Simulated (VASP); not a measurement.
YBRh3: equation of state with PBE

Crystal: YBRh3.

```
Rh Y B
1.0
     4.16410    0.00000    0.00000
     0.00000    4.16410    0.00000
     0.00000    0.00000    4.16410
Rh Y B
3 1 1
Cartesian
  2.0821 2.0821 0.0000
  2.0821 0.0000 2.0821
  0.0000 2.0821 2.0821
  0.0000 0.0000 0.0000
  2.0821 2.0821 2.0821
```

```json
{
  "Program": "VASP 6.6.1",
  "Task": "equation of state",
  "Functional": "PBE",
  "Potentials or basis": "VASP PAW PBE potentials, release 64 (Rh_pv, Y_sv, B)",
  "Cutoff": "520 eV",
  "k mesh": "7 × 7 × 7",
  "Occupations": "fermi-dirac, width 0.05 eV",
  "Spin": "no spin polarisation"
}
```

```
Equilibrium volume                      : 14.83 Å³/atom
Bulk modulus                            : 182 GPa
Pressure derivative of the bulk modulus : 4.6
```

Energy against volume, from the lowest point:
```
volume (Å³/atom)  energy (meV/atom)
          13.574              70.51
          13.863              40.01
          14.152              18.70
          14.441               5.65
          14.730               0.00
          15.019               0.96
          15.307               7.89
```

All runs of the series together: 5.5 min on 1 thread of Intel(R) Xeon(R) Platinum 8559C (Emerald Rapids) (shared host).

PBE usually gives volumes a little too large and moduli too small. Zero-point motion and thermal expansion aren't in these numbers.
